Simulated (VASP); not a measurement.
Set up this calculation in VASP 6.6.1, as the native input.

| Item | Value |
| --- | --- |
| Task | single point |
| Functional | r2SCAN |
| Potentials or basis | VASP PAW PBE potentials, release 64 (La, In_d) |
| Cutoff | 900 eV |
| k mesh | 11 × 11 × 11 |
| Occupations | fermi-dirac, width 0.05 eV |
| Spin | no spin polarisation |
| Further INCAR settings | ADDGRID = False; ALGO = Normal; EDIFF = 1e-08 |

The structure of LaIn lies in POSCAR:

```
LaIn
1.0
    3.9540772400      0.0000000000      0.0000000000
    0.0000000000      3.9540772400      0.0000000000
    0.0000000000      0.0000000000      3.9540772400
La In
1 1
Direct
    0.5000000000      0.5000000000      0.5000000000
    0.0000000000      0.0000000000      0.0000000000
```

The cell comes from a database or a generator and needn't be the stable form of this composition.

The input as run:

INCAR

```
SYSTEM = LaIn
  ADDGRID = .False.
  ALGO = Normal
  EDIFF = 1E-8
  ENCUT = 900
  ISIF = 2
  ISMEAR = -1
  LASPH = .True.
  LCHARG = .False.
  LMIXTAU = .True.
  LREAL = .False.
  LWAVE = .False.
  METAGGA = R2SCAN
  NELM = 100
  PREC = Accurate
  SIGMA = 0.05
```

KPOINTS

```
k-points
0
Gamma
  11 11 11
  0 0 0
```

Potentials or basis: VASP PAW PBE potentials, release 64 (La, In_d).

Run with:

```bash
$ cat potpaw_PBE.64/La/POTCAR potpaw_PBE.64/In_d/POTCAR > POTCAR
$ mpirun -np 1 vasp_std > vasp.out
```

Results of the run:

| Item | Value |
| --- | --- |
| Pressure | 0.1 GPa |
| Band gap on the k mesh | none (metal or under the smearing width) |

Caveat: the PAW data sets were made with another functional, which shifts forces and pressure a little.

It took 7.4 min on 1 thread of Intel(R) Xeon(R) Platinum 8488C (Sapphire Rapids), on a shared host, peak memory 0.39 GiB.
